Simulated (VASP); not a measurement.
# MgAl2C2 (P-3m1) in VASP: a series of runs

MgAl2C2 is run at these levels: PBEsol; tasks: single point.

All numbers are computed with VASP 6.6.1; they aren't measurements. Logs are shortened: lines on timing, memory, paths and dates and some standing lists are left out, and cuts for length are marked.

## Step 1: The cell of the first run

It takes space group P-3m1 (No. 164, trigonal). The conventional cell has a = 3.377 Å, b = 3.377 Å, c = 5.817 Å, α = 90.00°, β = 90.00°, γ = 120.00°. Mg (site symmetry -3m) has 6 C at 2.49 Å and 6 Al at 2.94 Å and 6 Mg at 3.38 Å within 3.4 Å. Al (site symmetry 3m) has 4 C at 2.06 to 2.08 Å and 3 Al at 2.42 Å within 2.7 Å. Within 2.7 Å of C (site symmetry 3m) lie 4 Al at 2.06 to 2.08 Å and 3 Mg at 2.49 Å.

## Step 2: Single point, PBEsol

Contents of INCAR:

```
PREC     = Accurate       # precision mode
ENCUT    = 600            # plane-wave cutoff, eV
EDIFF    = 1E-6           # SCF threshold, eV
ISMEAR   = 0              # smearing method
SIGMA    = 0.02           # smearing width, eV
LREAL    = False          # projectors in reciprocal space
LASPH    = True           # aspherical terms in the spheres
NELM     = 120            # most SCF steps
ALGO     = Normal         # electronic algorithm
ISIF     = 2              # what is computed and relaxed
LWAVE    = False          # write WAVECAR
LCHARG   = False          # write CHGCAR
GGA      = PS             # functional
NBANDS   = 16             # bands
GGA_COMPAT= False
```

Contents of KPOINTS:

```
regular mesh
0
Gamma
  3 3 2
```

Contents of POSCAR:

```
MgAl2C2
1.0
    3.3770000000      0.0000000000      0.0000000000
   -1.6885000000      2.9245677886      0.0000000000
    0.0000000000      0.0000000000      5.8170000000
Mg Al C
1 2 2
Direct
    0.0000000000      0.0000000000      0.0000000000
    0.3333333333      0.6666666667      0.3773000000
    0.6666666667      0.3333333333      0.6227000000
    0.3333333333      0.6666666667      0.7346000000
    0.6666666667      0.3333333333      0.2654000000
```

Potentials or basis: VASP PAW PBE potentials, release 64 (Mg, Al, C).

Run with:

```console
> cat potpaw_PBE.64/Mg/POTCAR potpaw_PBE.64/Al/POTCAR potpaw_PBE.64/C/POTCAR > POTCAR
> mpirun -np 1 vasp_std > vasp.out
```

OUTCAR:

```text
PREC = Accurate
   ENCUT = 600
   EDIFF = 1E-6
   ISMEAR = 0
   LREAL = False
   LASPH = True
   NELM = 120
   ISIF = 2
   GGA = PS

 ion  position               nearest neighbor table
   1  0.000  0.000  0.000-   4 2.49   5 2.49   5 2.49   4 2.49   5 2.49   4 2.49   2 2.94   3 2.94
                             2 2.94   3 2.94   3 2.94   2 2.94
   2  0.333  0.667  0.377-   5 2.06   5 2.06   5 2.06   4 2.08   3 2.42   3 2.42   3 2.42   1 2.94
                             1 2.94   1 2.94
   3  0.667  0.333  0.623-   4 2.06   4 2.06   4 2.06   5 2.08   2 2.42   2 2.42   2 2.42   1 2.94
                             1 2.94   1 2.94
   4  0.333  0.667  0.735-   3 2.06   3 2.06   3 2.06   2 2.08   1 2.49   1 2.49   1 2.49
   5  0.667  0.333  0.265-   2 2.06   2 2.06   2 2.06   3 2.08   1 2.49   1 2.49   1 2.49

  LATTYP: Found a hexagonal cell.
 ALAT       =     3.3770000000
 C/A-ratio  =     1.7225347942

  Lattice vectors:

 A1 = (   3.3770000000,   0.0000000000,   0.0000000000)
 A2 = (  -1.6885000000,   2.9245677886,   0.0000000000)
 A3 = (   0.0000000000,   0.0000000000,   5.8170000000)

Analysis of symmetry for initial positions (statically):
=====================================================================
 Subroutine PRICEL returns:
 Original cell was already a primitive cell.

 Routine SETGRP: Setting up the symmetry group for a
 hexagonal supercell.

 Subroutine GETGRP returns: Found 12 space group operations
 (whereof 12 operations were pure point group operations)
 out of a pool of 24 trial point group operations.

The static configuration has the point symmetry D_3d.

Analysis of symmetry for dynamics (positions and initial velocities):
=====================================================================
 Subroutine PRICEL returns:
 Original cell was already a primitive cell.

 Routine SETGRP: Setting up the symmetry group for a
 hexagonal supercell.

 Subroutine GETGRP returns: Found 12 space group operations
 (whereof 12 operations were pure point group operations)
 out of a pool of 24 trial point group operations.

The dynamic configuration has the point symmetry D_3d.

 Subroutine INISYM returns: Found 12 space group operations
 (whereof 12 operations are pure point group operations),
 and found     1 'primitive' translations

----------------------------------------------------------------------------------------

                                     Primitive cell

  volume of cell :      57.4502

  direct lattice vectors                    reciprocal lattice vectors
     3.377000000  0.000000000  0.000000000     0.296120817  0.170965434  0.000000000
    -1.688500000  2.924567789  0.000000000     0.000000000  0.341930867  0.000000000
     0.000000000  0.000000000  5.817000000     0.000000000  0.000000000  0.171909919

  length of vectors
     3.377000000  3.377000000  5.817000000     0.341930867  0.341930867  0.171909919

  position of ions in fractional coordinates (direct lattice)
     0.000000000  0.000000000  0.000000000
     0.333333333  0.666666667  0.377300000
     0.666666667  0.333333333  0.622700000
     0.333333333  0.666666667  0.734600000
     0.666666667  0.333333333  0.265400000

  ion indices of the primitive-cell ions
   primitive index   ion index
                 1           1
                 2           2
                 3           3
                 4           4
                 5           5

----------------------------------------------------------------------------------------

 KPOINTS: regular mesh

Automatic generation of k-mesh.
 Grid dimensions read from file:
 generate k-points for:    3    3    2

 Generating k-lattice:

  Cartesian coordinates                     Fractional coordinates (reciprocal lattice)
     0.098706939  0.056988478  0.000000000     0.333333333  0.000000000  0.000000000
     0.000000000  0.113976956  0.000000000     0.000000000  0.333333333  0.000000000
     0.000000000  0.000000000  0.085954960     0.000000000  0.000000000  0.500000000

  Length of vectors
     0.113976956  0.113976956  0.085954960

  Shift w.r.t. Gamma in fractional coordinates (k-lattice)
     0.000000000  0.000000000  0.000000000

 Subroutine IBZKPT returns following result:
 ===========================================

 Found      6 irreducible k-points:

 Following reciprocal coordinates:
            Coordinates               Weight
  0.000000  0.000000  0.000000      1.000000
  0.333333 -0.000000  0.000000      6.000000
  0.333333  0.333333  0.000000      2.000000
  0.000000  0.000000  0.500000      1.000000
  0.333333 -0.000000  0.500000      6.000000
  0.333333  0.333333  0.500000      2.000000
   k-points           NKPTS =      6   k-points in BZ     NKDIM =      6   number of bands    NBANDS=     16
   number of dos      NEDOS =    301   number of ions     NIONS =      5
   total plane-waves  NPLWV =  37632
   dimension x,y,z NGX =    28 NGY =   28 NGZ =   48
   dimension x,y,z NGXF=    56 NGYF=   56 NGZF=   96
   ions per type =               1   2   2
   NGX,Y,Z   is equivalent  to a cutoff of  13.78, 13.78, 13.72 a.u.
   NGXF,Y,Z  is equivalent  to a cutoff of  27.57, 27.57, 27.44 a.u.
 SYSTEM =  unknown system
   PREC   = accura    normal or accurate (medium, high low for compatibility)
   ISTART =      0    job   : 0-new  1-cont  2-samecut
   ICHARG =      2    charge: 1-file 2-atom 10-const
   ISPIN  =      1    spin polarized calculation?
   LNONCOLLINEAR =      F non collinear calculations
   LSORBIT =      F    spin-orbit coupling
   LASPH  =      T    aspherical Exc in radial PAW
   ENCUT  =  600.0 eV  44.10 Ry    6.64 a.u.   6.74  6.74 11.62*2*pi/ulx,y,z
   NELM   =    120;   NELMIN=  2; NELMDL= -5     # of ELM steps
   EDIFF  = 0.1E-05   stopping-criterion for ELM
   LREAL  =      F    real-space projection
   EDIFFG = 0.1E-04   stopping-criterion for IOM
   NSW    =      0    number of steps for IOM
   IBRION =     -1    ionic relax: 0-MD 1-quasi-New 2-CG
   NFREE  =      0    steps in history (QN), initial steepest desc. (CG)
   ISIF   =      2    stress and relaxation
   ISYM   =      2    0-nonsym 1-usesym 2-fastsym
   POTIM  = 0.5000    time-step for ionic-motion
   TEBEG  =    0.0;   TEEND  =   0.0 temperature during run
   PSTRESS=    0.0 pullay stress
   NELECT =      16.0000    total number of electrons
   NUPDOWN=      -1.0000    fix difference up-down
   EMIN   =  10.00;   EMAX   =-10.00  energy-range for DOS
   EFERMI =   0.00;   METHOD = LEGACY
   ISMEAR =     0;   SIGMA  =   0.02  broadening in eV -4-tet -1-fermi 0-gaus
   EFERMI_NEDOS =   21; number of points for ismear=-14 and -15
   IALGO  =     38    algorithm
   IMIX   =      4    mixing-type and parameters
     AMIX     =   0.40;   BMIX     =  1.00
     AMIX_MAG =   1.60;   BMIX_MAG =  1.00
  volume/ion in A,a.u.               =      11.49        77.54
  Fermi-wavevector in a.u.,A,eV,Ry     =   1.069098  2.020302 15.551061  1.142971
  Thomas-Fermi vector in A             =   2.204767
   LORBIT       =      0    0 simple, 1 ext, 2 COOP (PROOUT), +10 PAW based schemes
   GGA     = PS    functional components
   LHFCALC =     F    Hartree Fock is set to
   AEXX    =    0.0000 exact exchange contribution
   IVDW    =     0    specifies the selected vdW correction
   LEPSILON=     F    determine dielectric tensor
   LRPA    =     F    only Hartree local field effects (RPA)
 non-spin polarized calculation
 Gauss-broadening in eV      SIGMA  =   0.02
  energy-cutoff  :      600.00
  volume of cell :       57.45
 maximum number of plane-waves:      1931
 NGX is ok and might be reduce to    28
   NGX = 13   NGY = 13   NGZ = 23

 number of electron      16.0000000 magnetization

 Free energy of the ion-electron system (eV)
  ---------------------------------------------------
  ext. energy  EPLUGINS =         0.00000000
  ---------------------------------------------------
  free energy    TOTEN  =       -28.73144567 eV

  energy without entropy =      -28.73144567  energy(sigma->0) =      -28.73144567

 E-fermi :   6.7895     XC(G=0): -10.8235

 val. band max:        6.6460934271   @ k =   0.0000   0.0000   0.0000
 cond. band min:       8.6222651148   @ k =   0.3333   0.3333   0.0000
 fundamental gap:      1.9761716878
 Fermi energy:         6.7895188391

 k-point     1 :       0.0000    0.0000    0.0000
  band No.  band energies     occupation
      1      -6.7851      2.00000
      2      -4.0094      2.00000
      3       0.1019      2.00000
      4       5.6515      2.00000
      5       5.6515      2.00000
      6       6.1021      2.00000
[... 8 lines left out ...]
     15      14.3766      0.00000
     16      15.2083      0.00000

 k-point     2 :       0.3333   -0.0000    0.0000
  band No.  band energies     occupation
      1      -5.3251      2.00000
      2      -3.1927      2.00000
      3       1.2676      2.00000
      4       1.6546      2.00000
      5       2.9575      2.00000
      6       4.3727      2.00000
[... 8 lines left out ...]
     15      15.5301      0.00000
     16      16.9571      0.00000

 k-point     3 :       0.3333    0.3333    0.0000
  band No.  band energies     occupation
      1      -3.4703      2.00000
      2      -3.4703      2.00000
      3       0.9392      2.00000
      4       1.9605      2.00000
      5       1.9605      2.00000
      6       3.5306      2.00000
[... 8 lines left out ...]
     15      16.0536      0.00000
     16      17.3350      0.00000

 k-point     4 :       0.0000    0.0000    0.5000
  band No.  band energies     occupation
      1      -6.5200      2.00000
      2      -4.7649      2.00000
      3       2.4742      2.00000
      4       3.1507      2.00000
      5       5.8027      2.00000
      6       5.8027      2.00000
[... 8 lines left out ...]
     15      13.9319      0.00000
     16      13.9319      0.00000

 k-point     5 :       0.3333   -0.0000    0.5000
  band No.  band energies     occupation
      1      -5.1026      2.00000
      2      -3.6486      2.00000
      3       0.9795      2.00000
      4       2.1600      2.00000
      5       3.9584      2.00000
      6       4.5507      2.00000
[... 8 lines left out ...]
     15      16.0541      0.00000
     16      16.5464      0.00000

 k-point     6 :       0.3333    0.3333    0.5000
  band No.  band energies     occupation
      1      -3.4139      2.00000
      2      -3.4139      2.00000
      3       1.2322      2.00000
      4       1.2322      2.00000
      5       1.2398      2.00000
      6       2.8011      2.00000
[... 8 lines left out ...]
     15      15.7369      0.00000
     16      16.5813      0.00000

------------------------ aborting loop because EDIFF is reached ----------------------------------------

  FORCE on cell =-STRESS in cart. coord.  units (eV):
  Direction    XX          YY          ZZ          XY          YZ          ZX
  --------------------------------------------------------------------------------------
  -------------------------------------------------------------------------------------
  Total        0.8601563      0.8601563     -1.4324059      0.0000000      0.0000000      0.0000000
  in kB       23.9881147     23.9881147    -39.9470648      0.0000000      0.0000000      0.0000000
  external PRESSURE =       2.6763882 kB  Pullay stress =       0.0000000 kB

 VOLUME and BASIS-vectors are now :
 -----------------------------------------------------------------------------
  energy-cutoff  :      600.00
  volume of cell :       57.45
      direct lattice vectors                 reciprocal lattice vectors
     3.377000000  0.000000000  0.000000000     0.296120817  0.170965434  0.000000000
    -1.688500000  2.924567789  0.000000000     0.000000000  0.341930867  0.000000000
     0.000000000  0.000000000  5.817000000     0.000000000  0.000000000  0.171909919

 POSITION                                       TOTAL-FORCE (eV/Angst)
 -----------------------------------------------------------------------------------
      0.00000      0.00000      0.00000         0.000000      0.000000      0.000000
     -0.00000      1.94971      2.19475         0.000000      0.000000     -3.068088
      1.68850      0.97486      3.62225         0.000000     -0.000000      3.068088
     -0.00000      1.94971      4.27317        -0.000000      0.000000     -1.096371
      1.68850      0.97486      1.54383         0.000000     -0.000000      1.096371
 -----------------------------------------------------------------------------------
    total drift:                                0.000000     -0.000000      0.000000

  FREE ENERGIE OF THE ION-ELECTRON SYSTEM (eV)
  ---------------------------------------------------
  free  energy   TOTEN  =       -28.7314456717 eV

  energy  without entropy=      -28.7314456717  energy(sigma->0) =      -28.73144567
```

Wall time 9.2 s (1 thread of Intel Xeon 8481C, shared host); peak memory 0.18 GiB.

What came out:

```
Free energy            : -28.7314 eV
Pressure               : 0.3 GPa
Largest force          : 3.068 eV/Å
Band gap on the k mesh : 1.98 eV (least direct gap 3.00 eV)
```

Forces on the atoms (eV/Å):
```
Mg   0.000  0.000  0.000
Al   0.000  0.000 -3.068
Al   0.000  0.000  3.068
C    0.000  0.000 -1.096
C    0.000  0.000  1.096
```

Caveat: the k points lie up to 0.72 Å⁻¹ apart; the PAW data sets were made with another functional, which shifts forces and pressure a little. A k mesh can miss the band edges.

## Step 3: Single point, PBEsol

Contents of INCAR:

```
PREC = Accurate
ENCUT = 600
EDIFF = 1E-6
ISMEAR = 0
SIGMA = 0.02
LREAL = F
LASPH = T
NELM = 120
ALGO = Normal
ISIF = 2
LWAVE = F
LCHARG = T
GGA = PS
LELF = T
LVHAR = T
NBANDS = 16
GGA_COMPAT = F
```

Contents of KPOINTS:

```
regular mesh
0
Gamma
  9 9 4
```

POSCAR is that of step 2.

Potentials or basis: VASP PAW PBE potentials, release 64 (Mg, Al, C).

Run with:

```console
> cat potpaw_PBE.64/Mg/POTCAR potpaw_PBE.64/Al/POTCAR potpaw_PBE.64/C/POTCAR > POTCAR
> mpirun -np 1 vasp_std > vasp.out
```

Run time: 46 s. Hardware: 1 thread of Intel Xeon (Emerald Rapids), shared host; peak memory 0.21 GiB.

Results (log left out):

```yaml
Free_energy: -29.1249 eV
Pressure: 0.5 GPa
Largest_force: 3.057 eV/Å
Band_gap_on_the_k_mesh: 1.55 eV (least direct gap 2.48 eV)
```

Forces on the atoms (eV/Å):
```
Mg   0.000  0.000  0.000
Al   0.000  0.000 -3.057
Al   0.000  0.000  3.057
C    0.000  0.000 -0.822
C    0.000  0.000  0.822
```

Stress tensor (GPa, compression positive):
```
 1.51  0.00  0.00
 0.00  1.51  0.00
 0.00  0.00 -1.47
```

Levels at points of the mesh, in eV from the valence-band top:
| k point | band 5 | band 6 | band 7 | band 8 | band 9 | band 10 | band 11 | band 12 |
| --- | --- | --- | --- | --- | --- | --- | --- | --- |
| (0.00, 0.00, 0.00) | -0.99 | -0.53 | 0.00 | 0.00 | 3.32 | 4.63 | 6.58 | 6.58 |
| (0.00, 0.00, 0.50) | -0.84 | -0.84 | -0.19 | -0.19 | 4.33 | 5.31 | 6.45 | 6.45 |

Caveat: the PAW data sets were made with another functional, which shifts forces and pressure a little. PBEsol gaps usually lie below the measured ones, often by a third to a half.

## Step 4: Single point, PBEsol

Contents of INCAR:

```
ALGO = Normal
EDIFF = 1E-6
ENCUT = 600
GGA = PS
GGA_COMPAT = False
ISIF = 2
ISMEAR = 0
LASPH = True
LCHARG = True
LELF = True
LREAL = False
LVHAR = True
LWAVE = False
NBANDS = 16
NELM = 120
PREC = Accurate
SIGMA = 0.02
```

Contents of KPOINTS:

```
k-points
0
Gamma
  6 6 4
```

POSCAR is that of step 3.

Run with:

```console
> cat potpaw_PBE.64/Mg/POTCAR potpaw_PBE.64/Al/POTCAR potpaw_PBE.64/C/POTCAR > POTCAR
> mpirun -np 1 vasp_std > vasp.out
```

It took 35 s on 1 thread of Intel Xeon 8481C, shared host; peak memory 0.19 GiB.

It converged, with:

| Property | Result |
| --- | --- |
| Free energy | -29.1173 eV |
| Pressure | 0.5 GPa |
| Largest force | 3.058 eV/Å |
| Band gap on the k mesh | 1.58 eV (least direct gap 2.53 eV) |

Forces in eV/Å, atoms in the order of the input:
```
Mg   0.000  0.000  0.000
Al   0.000  0.000 -3.058
Al   0.000  0.000  3.058
C    0.000  0.000 -0.832
C    0.000  0.000  0.832
```

Stress tensor (GPa, compression positive):
```
 1.52  0.00  0.00
 0.00  1.52  0.00
 0.00  0.00 -1.56
```

Levels at points of the mesh, in eV from the valence-band top:
```tsv
k point	band 5	band 6	band 7	band 8	band 9	band 10	band 11	band 12
(0.00, 0.00, 0.00)	-0.99	-0.53	0.00	0.00	3.32	4.63	6.58	6.58
(0.50, 0.00, 0.00)	-3.69	-2.54	-2.25	-0.79	1.78	4.63	4.70	6.13
(0.00, 0.00, 0.50)	-0.84	-0.84	-0.19	-0.19	4.33	5.31	6.45	6.45
(0.50, 0.00, 0.50)	-2.36	-1.95	-1.71	-1.13	1.63	3.74	4.36	4.68
```

Caveat: the PAW data sets were made with another functional, which shifts forces and pressure a little. Expect the measured gap to be larger: semilocal functionals such as PBEsol lack the derivative discontinuity.

## Step 5: Single point, PBEsol

Contents of INCAR:

```
SYSTEM = MgAl2C2
ALGO     = Normal         ! electronic algorithm
EDIFF    = 1E-6           ! SCF threshold, eV
ENCUT    = 600            ! plane-wave cutoff, eV
GGA      = PS             ! functional
GGA_COMPAT= .FALSE.      
ISIF     = 2              ! what is computed and relaxed
ISMEAR   = 0              ! smearing method
LASPH    = .TRUE.         ! aspherical terms in the spheres
LCHARG   = .FALSE.        ! write CHGCAR
LREAL    = .FALSE.        ! projectors in reciprocal space
LWAVE    = .FALSE.        ! write WAVECAR
NBANDS   = 16             ! bands
NELM     = 120            ! most SCF steps
PREC     = Accurate       ! precision mode
SIGMA    = 0.02           ! smearing width, eV
```

Contents of KPOINTS:

```
k-points
0
G
  9 9 4
  0 0 0
```

POSCAR is that of step 4.

Run with:

```console
> cat potpaw_PBE.64/Mg/POTCAR potpaw_PBE.64/Al/POTCAR potpaw_PBE.64/C/POTCAR > POTCAR
> mpirun -np 1 vasp_std > vasp.out
```

It took 41 s on 1 thread of Intel Xeon 8481C, shared host; peak memory 0.21 GiB.

It converged, with:

- Free energy: -29.1249 eV
- Pressure: 0.5 GPa
- Largest force: 3.057 eV/Å
- Band gap on the k mesh: 1.55 eV (least direct gap 2.48 eV)

Forces in eV/Å, atoms in the order of the input:
```
Mg   0.000  0.000  0.000
Al   0.000  0.000 -3.057
Al   0.000  0.000  3.057
C    0.000  0.000 -0.822
C    0.000  0.000  0.822
```

Stress tensor (GPa, compression positive):
```
 1.51  0.00  0.00
 0.00  1.51  0.00
 0.00  0.00 -1.47
```

Levels at points of the mesh, in eV from the valence-band top:
```tsv
k point	band 6	band 7	band 8	band 9	band 10	band 11
(0.00, 0.00, 0.00)	-0.53	0.00	0.00	3.32	4.63	6.58
(0.00, 0.00, 0.50)	-0.84	-0.19	-0.19	4.33	5.31	6.45
```

Caveat: the PAW data sets were made with another functional, which shifts forces and pressure a little.

## Step 6: Overview

| k mesh | gap on the mesh (eV) | pressure (GPa) | largest force (eV/Å) |
| --- | --- | --- | --- |
| 3 × 3 × 2 | 1.98 | 0.3 | 3.07 |
| 9 × 9 × 4 | 1.55 | 0.5 | 3.06 |
| 6 × 6 × 4 | 1.58 | 0.5 | 3.06 |

Alike in all rows: task single point; level PBEsol; potentials or basis VASP PAW PBE potentials, release 64 (Mg, Al, C); no spin polarisation; cell as given; cutoff (eV) 600; smearing gaussian 0.02 eV.

Caveats: some runs use coarse meshes; the PAW data sets were made with another functional, which shifts forces and pressure a little.

Total energies depend on the potentials used, so only differences within one code and one set of settings carry meaning.
